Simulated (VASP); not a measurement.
# LaGeI (P-3m1) in VASP: single point with PBEsol

Aim: the single point of LaGeI with PBEsol.

Program: VASP 6.6.1. These are calculated values, not measurements. Logs are shortened: lines on timing, memory, paths and dates and some standing lists are left out, and cuts for length are marked.

**1. The cell of the first run**

The structure is trigonal, space group P-3m1 (No. 164). Conventional cell: a = 4.350 Å, b = 4.350 Å, c = 11.693 Å, α = 90.00°, β = 90.00°, γ = 120.00°. Ge (site symmetry 3m) has 3 Ge at 2.52 Å and 6 La at 3.16 to 3.30 Å within 3.3 Å. Within 4.4 Å of I (site symmetry 3m) lie 3 La at 3.26 Å and 1 Ge at 4.21 Å and 9 I at 4.30 to 4.35 Å. La (site symmetry 3m) has 6 Ge at 3.16 to 3.30 Å and 3 I at 3.26 Å and 7 La at 4.06 to 4.35 Å within 4.4 Å.

**2. Single point, PBEsol**

Contents of INCAR:

```
  ALGO = Normal
  EDIFF = 1E-6
  ENCUT = 500
  GGA = PS
  GGA_COMPAT = F
  ISIF = 2
  ISMEAR = 0
  LASPH = T
  LCHARG = F
  LMAXMIX = 6
  LREAL = F
  LWAVE = F
  NBANDS = 41
  NELM = 200
  PREC = Accurate
  SIGMA = 0.05
```

Contents of KPOINTS:

```
k-points
0
Gamma
  9 9 4
```

Contents of POSCAR:

```
LaGeI
1.0
    4.3495210587     -0.0000000028      0.0000000000
   -2.1747605269      3.7667957325      0.0000000000
    0.0000000000      0.0000000000     11.6929410591
Ge I La
2 2 2
Direct
    0.3333333333      0.6666666667      0.9905876686
    0.6666666667      0.3333333333      0.0094123314
    0.6666666667      0.3333333333      0.6491395508
    0.3333333333      0.6666666667      0.3508604492
    0.0000000000      0.0000000000      0.1735236011
    0.0000000000      0.0000000000      0.8264763989
```

Potentials or basis: VASP PAW PBE potentials, release 64 (Ge_d, I, La).

The run is started by

```bash
$ cat potpaw_PBE.64/Ge_d/POTCAR potpaw_PBE.64/I/POTCAR potpaw_PBE.64/La/POTCAR > POTCAR
$ mpirun -np 1 vasp_std > vasp.out
```

OUTCAR:

```text
EDIFF = 1E-6
   ENCUT = 500
   GGA = PS
   ISIF = 2
   ISMEAR = 0
   LASPH = T
   LREAL = F
   NELM = 200
   PREC = Accurate

 ion  position               nearest neighbor table
   1  0.333  0.667  0.991-   2 2.52   2 2.52   2 2.52   6 3.16   6 3.16   6 3.16   5 3.30   5 3.30
                             5 3.30
   2  0.667  0.333  0.009-   1 2.52   1 2.52   1 2.52   5 3.16   5 3.16   5 3.16   6 3.30   6 3.30
                             6 3.30
   3  0.667  0.333  0.649-   6 3.26   6 3.26   6 3.26
   4  0.333  0.667  0.351-   5 3.26   5 3.26   5 3.26
   5  0.000  0.000  0.174-   2 3.16   2 3.16   2 3.16   4 3.26   4 3.26   4 3.26   1 3.30   1 3.30
                             1 3.30
   6  0.000  0.000  0.826-   1 3.16   1 3.16   1 3.16   3 3.26   3 3.26   3 3.26   2 3.30   2 3.30
                             2 3.30

  LATTYP: Found a hexagonal cell.
 ALAT       =     4.3495210587
 C/A-ratio  =     2.6883284162

  Lattice vectors:

 A1 = (   4.3495210587,  -0.0000000028,   0.0000000000)
 A2 = (  -2.1747605269,   3.7667957325,   0.0000000000)
 A3 = (   0.0000000000,   0.0000000000,  11.6929410591)

Analysis of symmetry for initial positions (statically):
=====================================================================
 Subroutine PRICEL returns:
 Original cell was already a primitive cell.

 Routine SETGRP: Setting up the symmetry group for a
 hexagonal supercell.

 Subroutine GETGRP returns: Found 12 space group operations
 (whereof 12 operations were pure point group operations)
 out of a pool of 24 trial point group operations.

The static configuration has the point symmetry D_3d.

Analysis of symmetry for dynamics (positions and initial velocities):
=====================================================================
 Subroutine PRICEL returns:
 Original cell was already a primitive cell.

 Routine SETGRP: Setting up the symmetry group for a
 hexagonal supercell.

 Subroutine GETGRP returns: Found 12 space group operations
 (whereof 12 operations were pure point group operations)
 out of a pool of 24 trial point group operations.

The dynamic configuration has the point symmetry D_3d.

 Subroutine INISYM returns: Found 12 space group operations
 (whereof 12 operations are pure point group operations),
 and found     1 'primitive' translations

----------------------------------------------------------------------------------------

                                     Primitive cell

  volume of cell :     191.5743

  direct lattice vectors                    reciprocal lattice vectors
     4.349521059 -0.000000003  0.000000000     0.229910371  0.132738814  0.000000000
    -2.174760527  3.766795732  0.000000000     0.000000000  0.265477629  0.000000000
     0.000000000  0.000000000 11.692941059     0.000000000  0.000000000  0.085521683

  length of vectors
     4.349521059  4.349521059 11.692941059     0.265477629  0.265477629  0.085521683

  position of ions in fractional coordinates (direct lattice)
     0.333333333  0.666666667  0.990587669
     0.666666667  0.333333333  0.009412331
     0.666666667  0.333333333  0.649139551
     0.333333333  0.666666667  0.350860449
     0.000000000  0.000000000  0.173523601
     0.000000000  0.000000000  0.826476399

  ion indices of the primitive-cell ions
   primitive index   ion index
                 1           1
                 2           2
                 3           3
                 4           4
                 5           5
                 6           6

----------------------------------------------------------------------------------------

 KPOINTS: k-points

Automatic generation of k-mesh.
 Grid dimensions read from file:
 generate k-points for:    9    9    4

 Generating k-lattice:

  Cartesian coordinates                     Fractional coordinates (reciprocal lattice)
     0.025545597  0.014748757  0.000000000     0.111111111  0.000000000  0.000000000
     0.000000000  0.029497514  0.000000000    -0.000000000  0.111111111  0.000000000
     0.000000000  0.000000000  0.021380421     0.000000000  0.000000000  0.250000000

  Length of vectors
     0.029497514  0.029497514  0.021380421

  Shift w.r.t. Gamma in fractional coordinates (k-lattice)
     0.000000000  0.000000000  0.000000000

 Subroutine IBZKPT returns following result:
 ===========================================

 Found     43 irreducible k-points:

 Following reciprocal coordinates:
            Coordinates               Weight
  0.000000  0.000000  0.000000      1.000000
  0.111111  0.000000  0.000000      6.000000
  0.222222  0.000000  0.000000      6.000000
  0.333333  0.000000  0.000000      6.000000
  0.444444  0.000000  0.000000      6.000000
  0.111111  0.111111  0.000000      6.000000
[... 16 lines left out ...]
  0.222222  0.111111  0.250000     12.000000
 -0.111111  0.333333  0.250000     12.000000
 [... further k-points ...]
   k-points           NKPTS =     43   k-points in BZ     NKDIM =     43   number of bands    NBANDS=     41
   number of dos      NEDOS =    301   number of ions     NIONS =      6
   total plane-waves  NPLWV =  92160
   dimension x,y,z NGX =    32 NGY =   32 NGZ =   90
   dimension x,y,z NGXF=    64 NGYF=   64 NGZF=  180
   ions per type =               2   2   2
   NGX,Y,Z   is equivalent  to a cutoff of  12.23, 12.23, 12.80 a.u.
   NGXF,Y,Z  is equivalent  to a cutoff of  24.46, 24.46, 25.59 a.u.
 SYSTEM =  unknown system
   PREC   = accura    normal or accurate (medium, high low for compatibility)
   ISTART =      0    job   : 0-new  1-cont  2-samecut
   ICHARG =      2    charge: 1-file 2-atom 10-const
   ISPIN  =      1    spin polarized calculation?
   LNONCOLLINEAR =      F non collinear calculations
   LSORBIT =      F    spin-orbit coupling
   LASPH  =      T    aspherical Exc in radial PAW
   ENCUT  =  500.0 eV  36.75 Ry    6.06 a.u.   7.93  7.93 21.32*2*pi/ulx,y,z
   NELM   =    200;   NELMIN=  2; NELMDL= -5     # of ELM steps
   EDIFF  = 0.1E-05   stopping-criterion for ELM
   LREAL  =      F    real-space projection
   EDIFFG = 0.1E-04   stopping-criterion for IOM
   NSW    =      0    number of steps for IOM
   IBRION =     -1    ionic relax: 0-MD 1-quasi-New 2-CG
   NFREE  =      0    steps in history (QN), initial steepest desc. (CG)
   ISIF   =      2    stress and relaxation
   ISYM   =      2    0-nonsym 1-usesym 2-fastsym
   POTIM  = 0.5000    time-step for ionic-motion
   TEBEG  =    0.0;   TEEND  =   0.0 temperature during run
   PSTRESS=    0.0 pullay stress
   NELECT =      64.0000    total number of electrons
   NUPDOWN=      -1.0000    fix difference up-down
   EMIN   =  10.00;   EMAX   =-10.00  energy-range for DOS
   EFERMI =   0.00;   METHOD = LEGACY
   ISMEAR =     0;   SIGMA  =   0.05  broadening in eV -4-tet -1-fermi 0-gaus
   EFERMI_NEDOS =   21; number of points for ismear=-14 and -15
   IALGO  =     38    algorithm
   IMIX   =      4    mixing-type and parameters
     AMIX     =   0.40;   BMIX     =  1.00
     AMIX_MAG =   1.60;   BMIX_MAG =  1.00
  volume/ion in A,a.u.               =      31.93       215.47
  Fermi-wavevector in a.u.,A,eV,Ry     =   1.135941  2.146617 17.556437  1.290362
  Thomas-Fermi vector in A             =   2.272646
   LORBIT       =      0    0 simple, 1 ext, 2 COOP (PROOUT), +10 PAW based schemes
   GGA     = PS    functional components
   LHFCALC =     F    Hartree Fock is set to
   AEXX    =    0.0000 exact exchange contribution
   IVDW    =     0    specifies the selected vdW correction
   LEPSILON=     F    determine dielectric tensor
   LRPA    =     F    only Hartree local field effects (RPA)
 non-spin polarized calculation
 Gauss-broadening in eV      SIGMA  =   0.05
  energy-cutoff  :      500.00
  volume of cell :      191.57
 maximum number of plane-waves:      4890
   NGX = 15   NGY = 15   NGZ = 43

 number of electron      64.0000009 magnetization

 Free energy of the ion-electron system (eV)
  ---------------------------------------------------
  ext. energy  EPLUGINS =         0.00000000
  ---------------------------------------------------
  free energy    TOTEN  =       -30.99418357 eV

  energy without entropy =      -30.98945543  energy(sigma->0) =      -30.99181950

 E-fermi :   6.2780     XC(G=0):  -9.3488

 val. band max:        6.2624202810   @ k =   0.3333   0.2222   0.2500
 cond. band min:       6.2841613659   @ k =   0.3333   0.2222   0.0000
 fundamental gap:      0.0217410848
 Fermi energy:         6.2779839630

 k-point     1 :       0.0000    0.0000    0.0000
  band No.  band energies     occupation
      1     -26.7265      2.00000
      2     -26.7107      2.00000
      3     -18.2048      2.00000
      4     -18.2048      2.00000
      5     -18.1258      2.00000
      6     -18.1258      2.00000
[... 33 lines left out ...]
     40       8.0116      0.00000
     41       8.0469      0.00000

 k-point     2 :       0.1111    0.0000    0.0000
  band No.  band energies     occupation
      1     -26.7235      2.00000
      2     -26.7079      2.00000
      3     -18.2173      2.00000
      4     -18.2136      2.00000
      5     -18.1305      2.00000
      6     -18.1194      2.00000
[... 33 lines left out ...]
     40       8.0283      0.00000
     41       8.0728      0.00000

 k-point     3 :       0.2222    0.0000    0.0000
  band No.  band energies     occupation
      1     -26.7159      2.00000
      2     -26.7009      2.00000
      3     -18.2401      2.00000
      4     -18.2328      2.00000
      5     -18.1379      2.00000
      6     -18.1151      2.00000
[... 33 lines left out ...]
     40       8.0230      0.00000
     41       8.0804      0.00000

 k-point     4 :       0.3333    0.0000    0.0000
  band No.  band energies     occupation
      1     -26.7073      2.00000
      2     -26.6928      2.00000
      3     -18.2595      2.00000
      4     -18.2509      2.00000
      5     -18.1423      2.00000
      6     -18.1164      2.00000
[... 825 lines left out ...]
     40       7.9944      0.00000
     41       8.0657      0.00000

 k-point    23 :       0.2222    0.1111    0.2500
  band No.  band energies     occupation
      1     -26.7101      2.00000
      2     -26.6954      2.00000
      3     -18.2645      2.00000
      4     -18.2306      2.00000
      5     -18.1460      2.00000
      6     -18.1150      2.00000
[... 33 lines left out ...]
     40       8.0532      0.00000
     41       8.0781      0.00000

 k-point    24 :      -0.1111    0.3333    0.2500
  band No.  band energies     occupation
      1     -26.7101      2.00000
      2     -26.6954      2.00000
      3     -18.2645      2.00000
      4     -18.2306      2.00000
      5     -18.1460      2.00000
      6     -18.1150      2.00000
[... 33 lines left out ...]
     40       8.0661      0.00000
     41       8.1111      0.00000

 [... further k-points ...]
[... 5 lines left out ...]
  --------------------------------------------------------------------------------------
  -------------------------------------------------------------------------------------
  Total       -0.0391836     -0.0391836     -0.0606938     -0.0000000      0.0000000     -0.0000000
  in kB       -0.3277009     -0.3277009     -0.5075953     -0.0000000      0.0000000     -0.0000000
  external PRESSURE =      -0.3876657 kB  Pullay stress =       0.0000000 kB

 VOLUME and BASIS-vectors are now :
 -----------------------------------------------------------------------------
  energy-cutoff  :      500.00
  volume of cell :      191.57
      direct lattice vectors                 reciprocal lattice vectors
     4.349521059 -0.000000003  0.000000000     0.229910371  0.132738814  0.000000000
    -2.174760527  3.766795732  0.000000000     0.000000000  0.265477629  0.000000000
     0.000000000  0.000000000 11.692941059     0.000000000  0.000000000  0.085521683

 POSITION                                       TOTAL-FORCE (eV/Angst)
 -----------------------------------------------------------------------------------
      0.00000      2.51120     11.58288         0.000000     -0.000000      0.008210
      2.17476      1.25560      0.11006        -0.000000     -0.000000     -0.008210
      2.17476      1.25560      7.59035         0.000000      0.000000     -0.001702
      0.00000      2.51120      4.10259        -0.000000      0.000000      0.001702
      0.00000      0.00000      2.02900         0.000000      0.000000     -0.007164
      0.00000      0.00000      9.66394         0.000000      0.000000      0.007164
 -----------------------------------------------------------------------------------
    total drift:                               -0.000000      0.000000     -0.000000

  FREE ENERGIE OF THE ION-ELECTRON SYSTEM (eV)
  ---------------------------------------------------
  free  energy   TOTEN  =       -30.9941835702 eV

  energy  without entropy=      -30.9894554271  energy(sigma->0) =      -30.99181950
```

Wall time 15 min (1 thread of Intel Xeon 8259CL, shared host); peak memory 0.48 GiB.

Results:

```
Free energy            : -30.9942 eV
Pressure               : 0.0 GPa
Largest force          : 0.008 eV/Å
Band gap on the k mesh : zero (bands 32 and 33 overlap by 0.92 eV)
```

Forces in eV/Å, atoms in the order of the input:
```
Ge   0.000  0.000  0.008
Ge   0.000  0.000 -0.008
I    0.000  0.000 -0.002
I    0.000  0.000  0.002
La   0.000  0.000 -0.007
La   0.000  0.000  0.007
```

Levels at points of the mesh, in eV from the Fermi level:
```csv
k point,band 30,band 31,band 32,band 33,band 34,band 35
"(0.00, 0.00, 0.00)",-2.50,-1.92,-0.42,-0.13,-0.13,1.01
"(0.00, 0.00, 0.50)",-2.45,-2.41,-0.20,-0.14,-0.14,0.99
```

Caveat: the PAW data sets were made with another functional, which shifts forces and pressure a little; spin-orbit coupling is left out, which moves the levels of the heavy elements.

The gap in the log of VASP goes by the Fermi energy; the results here count the filled bands.